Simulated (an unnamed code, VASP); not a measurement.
**SnS2 in two plane-wave programs**

One calculation is typed for both programs; each brings its own data sets. How far apart do they land? The cell is taken from a series of runs on this material, whose earlier steps may have relaxed, scaled, displaced or heated it; both programs get it as it stands.

Calculated with the unnamed code; plane waves, with VASP 6.6.1 beside it; PBEsol.

## Step 1: The starting structure

It takes space group P6_3mc (No. 186, hexagonal). The conventional cell has a = 3.676 Å, b = 3.676 Å, c = 12.339 Å, α = 90.00°, β = 90.00°, γ = 120.00°. Sn has 6 S at 2.58 Å nearest. Nearest to S lie 3 Sn at 2.58 Å. Nearest to S lie 3 Sn at 2.58 Å. Farther neighbours and most contacts between anions are not listed.

## Step 2: unnamed code: G0W0 gap, PBEsol

The unnamed code runs on its default PAW (the set named soft_2) files.

Quasiparticle shifts depend on high empty states and on the cores, so they are the hardest test of two PAW sets.

File input.yaml:

```yaml
crystal:
  lattice:
    - [3.6758468805, 0.0, 0.0]
    - [-1.8379234402, 3.1833767789, 0.0]
    - [0.0, 0.0, 12.33894862]
  atoms:
    - { symbol: Sn, position: [0.3333333333, 0.6666666667, 0.625] }
    - { symbol: Sn, position: [0.6666666667, 0.3333333333, 0.125] }
    - { symbol: S, position: [0.6666666667, 0.3333333333, 0.74340412] }
    - { symbol: S, position: [0.3333333333, 0.6666666667, 0.24340412] }
    - { symbol: S, position: [0.0, 0.0, 0.00658781] }
    - { symbol: S, position: [0.0, 0.0, 0.50658781] }
kpoints:
  mp_grid: { grid: [3, 3, 1] }
hamiltonian:
  xc: pbesol
scf:
  occupations: { method: fixed }
gw:
  n_empty_bands: 270
  ecut_chi: 141.5
  qp_bands: [v2, c2]
  qp_kpoints: [[0.0, 0.0, 0.0], [0.3333333333333, 0.0, 0.0]]
  screening: { model: contour_deformation }
```

The run is started by

```bash
$ dft run input.yaml --threads 8 --pin off --max-ram 18432MiB --backend cpu --events-out ev --progress --plain --runs-dir out
```

Numbers of over 12 decimals in the logs are rounded to 6 here.

What it wrote:

```text
Engine: dft, aarch64-unknown-linux-gnu
Pseudopotentials: kind: paw
Pseudopotential: Sn, paw, valence charge 14, recommended cutoff 420 eV (normal), Sn.paw
Pseudopotential: S, paw, valence charge 6, recommended cutoff 420 eV (normal), S.paw
Functional definition: PBEsol
  exchange = pbesol_x
  correlation = pbesol_c
Crystal: 6 atoms, lattice volume = 144.386 Å³
Basis set: ecut = 420 eV, 2837 PW (Γ)
Bands: 32, of which v1, the nominal top of the filled ones, is band 26 counted from 1 (25 counted from 0)
Symmetry: 12 space group operations
Space group: P63mc (ITA 186), of the structure as read, at distance tolerance 5.2e-5 Å
k-points: 3 of 9
Non-local potential: Sn, projectors of the file, l = 0: 2, l = 1: 2, l = 2: 2, l = 3: 2
Non-local potential: S, projectors of the file, l = 0: 2, l = 1: 2, l = 2: 2
PAW form: soft (Blöchl's): semilocal exchange-correlation on the pseudo side does not see the compensation charge
PAW frozen core: Sn, regenerated for the run's functional, and the local potential with it (the file was generated under x = pbe(κ = 0.804, μ = 0.219515), c = pbe(β = 0.066725))
PAW frozen core: S, regenerated for the run's functional, and the local potential with it (the file was generated under x = pbe(κ = 0.804, μ = 0.219515), c = pbe(β = 0.066725))
PAW one-centre angular grid: Sn, 590 points (default); XC on 64 Gauss nodes
PAW one-centre angular grid: S, 110 points (default); XC on 64 Gauss nodes
Initial density: superposition of atomic densities (neutral atoms: chi_scale 0, normalization atom), corrected by the library's trained network
Initial wavefunctions: pseudopotential atomic-orbital guess
Functional: x = pbesol(κ = 0.804, μ = 0.123457), c = pbesol(β = 0.046)
SCF iter   1: F=—  HF=-15440.985632 eV  |F-HF|=—  |Δ(HF+E_count)|=         —  Δρ=2.85e-3  dr2=1.42e-2  ethr=1.77e-3  ⟨swp⟩=5.0  Hψ=360  notcnv=0  defer=12
preconditioner: auto → Resta (q_TF=auto, 2.301 Å⁻¹)  ε∞=3.1  [insulator: Δε(μ)=1.866 eV  Ē_g=15.291 eV  n_scr=38 (ndim 8)  ℏωp=22.3 eV  f_vac=0.051  ε∞_Penn≈3.1]
SCF iter   2: F=—  HF=-15440.980259 eV  |F-HF|=—  |Δ(HF+E_count)|=   5.37e-3  Δρ=1.30e-3  dr2=2.21e-3  ethr=2.73e-5  ⟨swp⟩=3.0  Hψ=204  notcnv=0  defer=12
SCF iter   3: F=—  HF=-15440.980056 eV  |F-HF|=—  |Δ(HF+E_count)|=   2.03e-4  Δρ=3.78e-4  dr2=1.64e-4  ethr=4.25e-6  ⟨swp⟩=2.0  Hψ=175  notcnv=0  defer=12
SCF iter   4: F=—  HF=-15440.980044 eV  |F-HF|=—  |Δ(HF+E_count)|=   1.21e-5  Δρ=1.43e-4  dr2=2.40e-5  ethr=3.16e-7  ⟨swp⟩=2.0  Hψ=153  notcnv=0  defer=12
SCF iter   5: F=—  HF=-15440.980061 eV  |F-HF|=—  |Δ(HF+E_count)|=   1.70e-5  Δρ=3.51e-5  dr2=2.31e-6  ethr=4.61e-8  ⟨swp⟩=2.7  Hψ=159  notcnv=0  defer=8
SCF iter   6: F=—  HF=-15440.980062 eV  |F-HF|=—  |Δ(HF+E_count)|=   5.85e-7  Δρ=1.37e-5  dr2=5.76e-7  ethr=4.44e-9  ⟨swp⟩=2.0  Hψ=169  notcnv=0  defer=8
SCF iter   7: F=-15440.980062 eV  HF=-15440.980062 eV  |F-HF|=2.23e-8  |Δ(HF+E_count)|=   4.92e-8  Δρ=4.16e-6  dr2=4.90e-8  ethr=1.92e-10  ⟨swp⟩=9.3  Hψ=426  notcnv=0
SCF 1 converged in 7 iterations: F = -15440.980062 eV  dr2 = 4.90e-8
  greatest PAW one-centre occupation: 0.994 electrons in one spin orbital (limit 2), on the Sn atom at site 0 (counted from 0), in its partial waves of l = 2
NSCF: frozen V_eff on 3 k-points
G₀W₀ screening: q 1/3
[... further progress lines ...]
NSCF: frozen V_eff on 1 k-points
NSCF: frozen V_eff on 1 k-points
[...]
SCF converged after 7 iterations
Free energy (F): -15440.980062 eV
Harris-Foulkes:  -15440.980062 eV  (|F-HF|=2.23e-8)
Internal energy: -15440.980062 eV  (E = F + TS)
E sigma→0 (E₀):  -15440.980062 eV
Fermi energy:    5.531389 eV
--- Per-component energies (eV) ---
  E_band       = -278.346296
  E_kinetic    = 802.980582
  E_local      = -3511.313984  (includes V_loc(G=0)·N_el)
  E_nonlocal   = 57.972041
  E_hartree    = 1829.950402
  E_xc         = -1138.631358
  E_vxc        = -538.667908  (∫ρ·V_xc dr)
  E_paw        = -10479.742091  (= ΣΔE_a)
  E_vpaw       = -749.218694  (= ΣTr[D̂ρ^β])
  E_aug_tail   = 0.000005  (compensation charges beyond the density's cutoff)
  E_ewald      = -3003.013135
  E_core_change = 0.817477  (= ΣΔE_core)
  E_smearing   = -0.000000  (= −TS)
  E_closure    = 0.000000  (closes the sum)
  Σ components = -15440.980062   (vs F -15440.980062, Δ=0.00e0)
--- Band table (eV) ---
  k-point 0: bands = [... 22 lower, 5.3702, 5.4447, 5.4447, 5.5314, 7.4719, 8.4511, 9.1226, 9.2069, ... 2 higher]
  k-point 1: bands = [... 22 lower, 4.6984, 5.2801, 5.4061, 5.4632, 7.4138, 7.6776, 10.1758, 10.5712, ... 2 higher]
  k-point 2: bands = [... 22 lower, 4.5563, 4.8700, 4.8700, 5.2634, 8.2631, 8.2631, 11.1134, 11.5335, ... 2 higher]
--- G₀W₀: contour deformation, 6 samples at zero and on the imaginary axis and 1 off it, 9 q-points, 270 empty bands' worth ---
  eigenvalues of the whole cell's RPA ε∞ on this k-mesh (on a slab, of 1 + 4πα/V) = 6.1687, 13.0737, 13.0737; static W/v taken at q = 0 is 0.087452
  bands read: the sum over 296 bands ends inside a degenerate multiplet in 1 slot, whose members it reads at an even weight; the widest, k=2: bands 296 to 297 (counted from 1) at 1/2 each
    ik  band        ε_KS         Σx   Σc(E_QP)       V_xc       Z   E_QP_lin       E_QP  E_QP is
     0    25      5.4447   -18.6801     2.3348   -15.9489  0.7254     5.0444     5.0484  root
     0    26      5.5314   -18.3630     2.4669   -15.4403  0.7283     5.0710     5.0756  root
     0    27      7.4719   -10.9649    -3.8455   -15.2639  0.7707     7.9282     7.9254  root
     0    28      8.4511   -11.6662    -4.0394   -16.2417  0.7535     8.9955     8.9872  root
     1    25      5.4061   -18.2385     2.4458   -15.3402  0.7263     4.9486     4.9536  root
     1    26      5.4632   -18.5269     2.3081   -15.8123  0.7265     5.0527     5.0567  root
     1    27      7.4138   -10.3020    -3.6626   -14.4258  0.7634     7.8780     7.8750  root
     1    28      7.6776   -10.3352    -3.7697   -14.5869  0.7611     8.1635     8.1595  root
```

Run time: 22 s. Hardware: 8 threads of Arm Neoverse N1, shared host; peak memory 1.2 GiB.

Reading the cycles: dr2 is the Hartree energy of the density residual (eV), the measure of convergence; HF is the Harris–Foulkes estimate of the energy, which meets the free energy F at convergence.

## Step 3: VASP: G0W0 gap, PBEsol

The same cell, functional and mesh now go to VASP, with its own data sets.

Lines of VASP's logs that name or quote its potential files are left out.

The run reads the wave functions of an earlier VASP run, which isn't shown here.

File INCAR:

```
SYSTEM = SnS2
PREC = Accurate
ENCUT = 300
ISMEAR = 0
SIGMA = 0.01
LREAL = .FALSE.
GGA = PS
NBANDS = 296
ALGO = EVGW0
NELMGW = 1
ENCUTGW = 141.5
NOMEGA = 64
PRECFOCK = Fast
NBANDSGW = 34
LWAVE = .FALSE.
LCHARG = .FALSE.
```

File POSCAR:

```
SnS2
1.0
    3.6758468805      0.0000000000      0.0000000000
   -1.8379234402      3.1833767789      0.0000000000
    0.0000000000      0.0000000000     12.3389486200
Sn S
2 4
Direct
    0.3333333333      0.6666666667      0.6250000000
    0.6666666667      0.3333333333      0.1250000000
    0.6666666667      0.3333333333      0.7434041200
    0.3333333333      0.6666666667      0.2434041200
    0.0000000000      0.0000000000      0.0065878100
    0.0000000000      0.0000000000      0.5065878100
```

File KPOINTS:

```
Automatic mesh
0
Gamma
3 3 1
0 0 0
```

PAW data sets: Sn_d_GW and S_GW (PBE family, release 64).

The run is started by

```bash
$ export OMP_NUM_THREADS=4
$ mpirun -np 1 vasp_std
```

What it wrote:

```text
[banner, memory and clock lines left out]
running    1 mpi-ranks, on    1 nodes
 distrk:  each k-point on    1 cores,    1 groups
 distr:  one band on    1 cores,    1 groups
 Offloading initialized ...    1 GPUs detected
 POSCAR found type information on POSCAR SnS
 POSCAR found :  2 types and       6 ions
|                                                                             |
|               ----> ADVICE to this user running VASP <----                  |
|                                                                             |
|     You enforced a specific xc type in the INCAR file but a different       |
|     [... a line on the potential file left out ...]
|     I HOPE YOU KNOW WHAT YOU ARE DOING!                                     |
|                                                                             |

|                                                                             |
|           W    W    AA    RRRRR   N    N  II  N    N   GGGG   !!!           |
|           W    W   A  A   R    R  NN   N  II  NN   N  G    G  !!!           |
|           W    W  A    A  R    R  N N  N  II  N N  N  G       !!!           |
|           W WW W  AAAAAA  RRRRR   N  N N  II  N  N N  G  GGG   !            |
|           WW  WW  A    A  R   R   N   NN  II  N   NN  G    G                |
|           W    W  A    A  R    R  N    N  II  N    N   GGGG   !!!           |
|                                                                             |
|     The default for ENCUTGWSOFT is different in this version of VASP.       |
|     please manually set ENCUTGWSOFT =141.5 in the INCAR file.               |
|                                                                             |

 LDA part: xc-table for (Slater+PW92), standard interpolation
 found WAVECAR, reading the header
 POSCAR, INCAR and KPOINTS ok, starting setup
 FFT: planning ... GRIDC
 FFT: planning ... GRID_SOFT
 FFT: planning ... GRID
 reading WAVECAR
 the WAVECAR file was read successfully
 initial charge from wavefunction

 The Fermi energy was updated, please check that it is located mid-gap
 values below the HOMO (VB) or above the LUMO (CB) will cause erroneous energies
 E-fermi :   3.8799

 calculate exact exchange contribution
 the WAVEDER file was read successfully
energies w=
    0.000    0.000    0.542    0.000    1.083    0.000    1.622    0.000
    2.157    0.000    2.687    0.000    3.212    0.000    3.731    0.000
    4.244    0.000    4.750    0.000    5.248    0.000    5.740    0.000
    6.225    0.000    6.704    0.000    7.177    0.000    7.644    0.000
    8.106    0.000    8.564    0.000    9.019    0.000    9.471    0.000
    9.921    0.000   10.371    0.000   10.820    0.000   11.271    0.000
   11.724    0.000   12.181    0.000   12.643    0.000   13.110    0.000
   13.585    0.000   14.069    0.000   14.564    0.000   15.071    0.000
   15.592    0.000   16.130    0.000   16.688    0.000   17.267    0.000
   17.871    0.000   18.503    0.000   19.168    0.000   19.869    0.000
   20.613    0.000   21.405    0.000   22.252    0.000   23.163    0.000
   24.147    0.000   25.218    0.000   26.388    0.000   27.677    0.000
   29.105    0.000   30.699    0.000   32.495    0.000   34.535    0.000
   36.876    0.000   39.592    0.000   42.786    0.000   46.596    0.000
   51.222    0.000   56.955    0.000   64.246    0.000   73.819    0.000
   86.930    0.000  105.953    0.000  135.991    0.000  190.369    0.000
 responsefunction array rank=     575
 LDA part: xc-table for (Slater+PW92), standard interpolation

 allocating  64 responsefunctions rank=   575
 shmem allocating  64 responsefunctions rank=   575
 response function shared by NCSHMEM nodes    1
 Doing            64  frequencies on each core in blocks of            64
NQ=   1    0.0000    0.0000    0.0000,
|.........|.........|.........|.........|.........|.........|.........|.........
 performed        186000 updates of chi_q(r,r)
 total number of BLAS operations        493.94 Gflops
NQ=   2    0.3333    0.0000    0.0000,
|.........|.........|.........|.........|.........|.........|.........|.........
 performed        493000 updates of chi_q(r,r)
 total number of BLAS operations       1254.44 Gflops
NQ=   3    0.3333    0.3333    0.0000,
|.........|.........|.........|.........|.........|.........|.........|.........
 performed        720000 updates of chi_q(r,r)
 total number of BLAS operations       1772.29 Gflops
 resolving degeneracies of screened two electron integrals

 calculate QP shifts <psi_nk| G(iteration)W_0 |psi_nk>: iteration 1
 entering main loop
```

From OUTCAR (step 3):

```text
ion  position               nearest neighbor table
   1  0.333  0.667  0.625-   3 2.58   3 2.58   3 2.58   6 2.58   6 2.58   6 2.58
   2  0.667  0.333  0.125-   4 2.58   4 2.58   4 2.58   5 2.58   5 2.58   5 2.58
   3  0.667  0.333  0.743-   1 2.58   1 2.58   1 2.58
   4  0.333  0.667  0.243-   2 2.58   2 2.58   2 2.58
   5  0.000  0.000  0.007-   2 2.58   2 2.58   2 2.58
   6  0.000  0.000  0.507-   1 2.58   1 2.58   1 2.58

  LATTYP: Found a hexagonal cell.
 ALAT       =     3.6758468805
 C/A-ratio  =     3.3567634945

 Subroutine GETGRP returns: Found 12 space group operations
 (whereof  6 operations were pure point group operations)

The static configuration has the point symmetry C_3v.
 The point group associated with its full space group is C_6v.

 Found      3 irreducible k-points:

   k-points           NKPTS =      3   k-points in BZ     NKDIM =      9   number of bands    NBANDS=    296

   dimension x,y,z NGX =    24 NGY =   24 NGZ =   70
   dimension x,y,z NGXF=    48 NGYF=   48 NGZF=  140

   ENCUT  =  300.0 eV  22.05 Ry    4.70 a.u.   5.19  5.19 17.43*2*pi/ulx,y,z

   NELECT =      52.0000    total number of electrons

  energy-cutoff  :      300.00
  volume of cell :      144.39
      direct lattice vectors                 reciprocal lattice vectors
     3.675846880  0.000000000  0.000000000     0.272046152  0.157065919 -0.000000000
    -1.837923440  3.183376779  0.000000000     0.000000000  0.314131838  0.000000000
     0.000000000  0.000000000 12.338948620     0.000000000 -0.000000000  0.081044182

 k-points in reciprocal lattice and weights: Automatic mesh
   0.00000000  0.00000000  0.00000000       0.111
   0.33333333  0.00000000  0.00000000       0.667
   0.33333333  0.33333333  0.00000000       0.222

 E-fermi :   3.8799

 QP shifts <psi_nk| G(iteration)W_0 |psi_nk>: iteration 1
 for sc-GW calculations column KS-energies equals QP-energies in previous step
 and V_xc(KS)=  KS-energies - (<T + V_ion + V_H > + <T+V_H+V_ion>^1  + <V_x>^1)
 k-point   1 :       0.0000    0.0000    0.0000
  band No.  KS-energies  QP-energies   sigma(KS)   V_xc(KS)     V^pw_x(r,r')   Z            occupation Imag(sigma)
    ...
     23       2.7806       2.3671     -13.9183     -13.3464     -16.1083       0.7231       2.0000       0.0730
     24       2.8554       2.4440     -13.9747     -13.4078     -16.1321       0.7257       2.0000       0.0702
     25       2.8554       2.4440     -13.9747     -13.4078     -16.1321       0.7257       2.0000       0.0702
     26       2.9402       2.4719     -13.8697     -13.2285     -16.1483       0.7304       2.0000       0.0703
     27       4.8770       5.3297     -11.4570     -12.0474      -7.7507       0.7669       0.0000      -0.0442
     28       5.8566       6.3961     -12.1928     -12.9086      -8.3349       0.7537       0.0000      -0.0611
     29       6.5297       7.0097      -9.9284     -10.5458      -5.6938       0.7776       0.0000      -0.0695
     30       6.6146       7.1013     -10.0385     -10.6657      -5.7724       0.7760       0.0000      -0.0702
    ...

 k-point   2 :       0.3333    0.0000    0.0000
  band No.  KS-energies  QP-energies   sigma(KS)   V_xc(KS)     V^pw_x(r,r')   Z            occupation Imag(sigma)
    ...
     23       2.1073       1.5982     -13.0877     -12.3791     -15.5587       0.7185       2.0000       0.0956
     24       2.6899       2.2578     -13.7412     -13.1444     -15.9280       0.7240       2.0000       0.0729
     25       2.8165       2.3510     -13.6894     -13.0488     -15.9433       0.7266       2.0000       0.0723
     26       2.8732       2.4498     -13.9255     -13.3451     -16.0535       0.7295       2.0000       0.0680
     27       4.8195       5.2773     -11.2338     -11.8373      -7.7119       0.7586       0.0000      -0.0424
     28       5.0837       5.5643     -11.3428     -11.9776      -7.7237       0.7572       0.0000      -0.0474
     29       7.5832       8.0432     -10.0745     -10.6691      -5.7887       0.7736       0.0000      -0.0877
     30       7.9784       8.4816     -10.2534     -10.9071      -5.8544       0.7698       0.0000      -0.1057
    ...

 k-point   3 :       0.3333    0.3333    0.0000
  band No.  KS-energies  QP-energies   sigma(KS)   V_xc(KS)     V^pw_x(r,r')   Z            occupation Imag(sigma)
    ...
     23       1.9657       1.4808     -12.9341     -12.2548     -15.3755       0.7138       2.0000       0.1034
     24       2.2797       1.8186     -13.1923     -12.5518     -15.5011       0.7200       2.0000       0.0858
     25       2.2797       1.8186     -13.1923     -12.5518     -15.5011       0.7200       2.0000       0.0858
     26       2.6738       2.2205     -13.6704     -13.0443     -15.9138       0.7241       2.0000       0.0748
     27       5.6695       6.1653     -11.9199     -12.5856      -8.3404       0.7449       0.0000      -0.0545
     28       5.6695       6.1653     -11.9199     -12.5856      -8.3404       0.7449       0.0000      -0.0545
     29       8.5212       8.9793      -9.9016     -10.4960      -5.6065       0.7706       0.0000      -0.1086
     30       8.9414       9.4104     -10.0374     -10.6513      -5.6571       0.7639       0.0000      -0.1165
    ...
```

## Step 4: Differences

Known differences besides the potentials themselves: fixed occupations in the unnamed code, narrow Gaussian smearing in VASP; the cutoff is 420 eV in the unnamed code and 300 eV in VASP; the unnamed code makes its cores anew for this functional, VASP keeps those of its PBE data sets; VASP leaves aspherical gradient terms in its spheres out (LASPH is not set), the unnamed code keeps them; the unnamed code integrates over frequency by contour deformation, VASP on a grid of NOMEGA points; the unnamed code's G0W0 levels solve the quasiparticle equation, VASP's are linearised. Total energies have different zeros and are not compared.

Compared:

| quantity | unnamed code | VASP | difference |
| --- | --- | --- | --- |
| G0W0 gap on the mesh (eV) | 2.80 | 2.81 | -0.01 |
| Kohn-Sham gap under it (eV) | 1.88 | 1.88 | 0.00 |

## Step 5: What came out

```json
{
 "difference in G0W0 gap on the mesh (G0W0 gap, PBEsol)": "-0.0060 eV"
}
```

In words: The difference in G0W0 gap on the mesh is -0.0060 eV (G0W0 gap, PBEsol). Such differences can come from data sets, numerical settings and the points named under the comparisons, not from the functional's error against experiment.

[Lines on the potential files, build, host, timing and source positions are cut from VASP's logs without a mark.]

[Logs are printed without paths, hosts, clocks, repeated set-up lines and the standing remarks that a program may print on its own settings, such as how far it seeks lower states.]

[Hosts, paths, dates, database ids (printed as entryN), source tags and the programs' standing remarks are cut or masked in the printed files.]

[VASP runs that did not converge can be left out without a line of their own.]
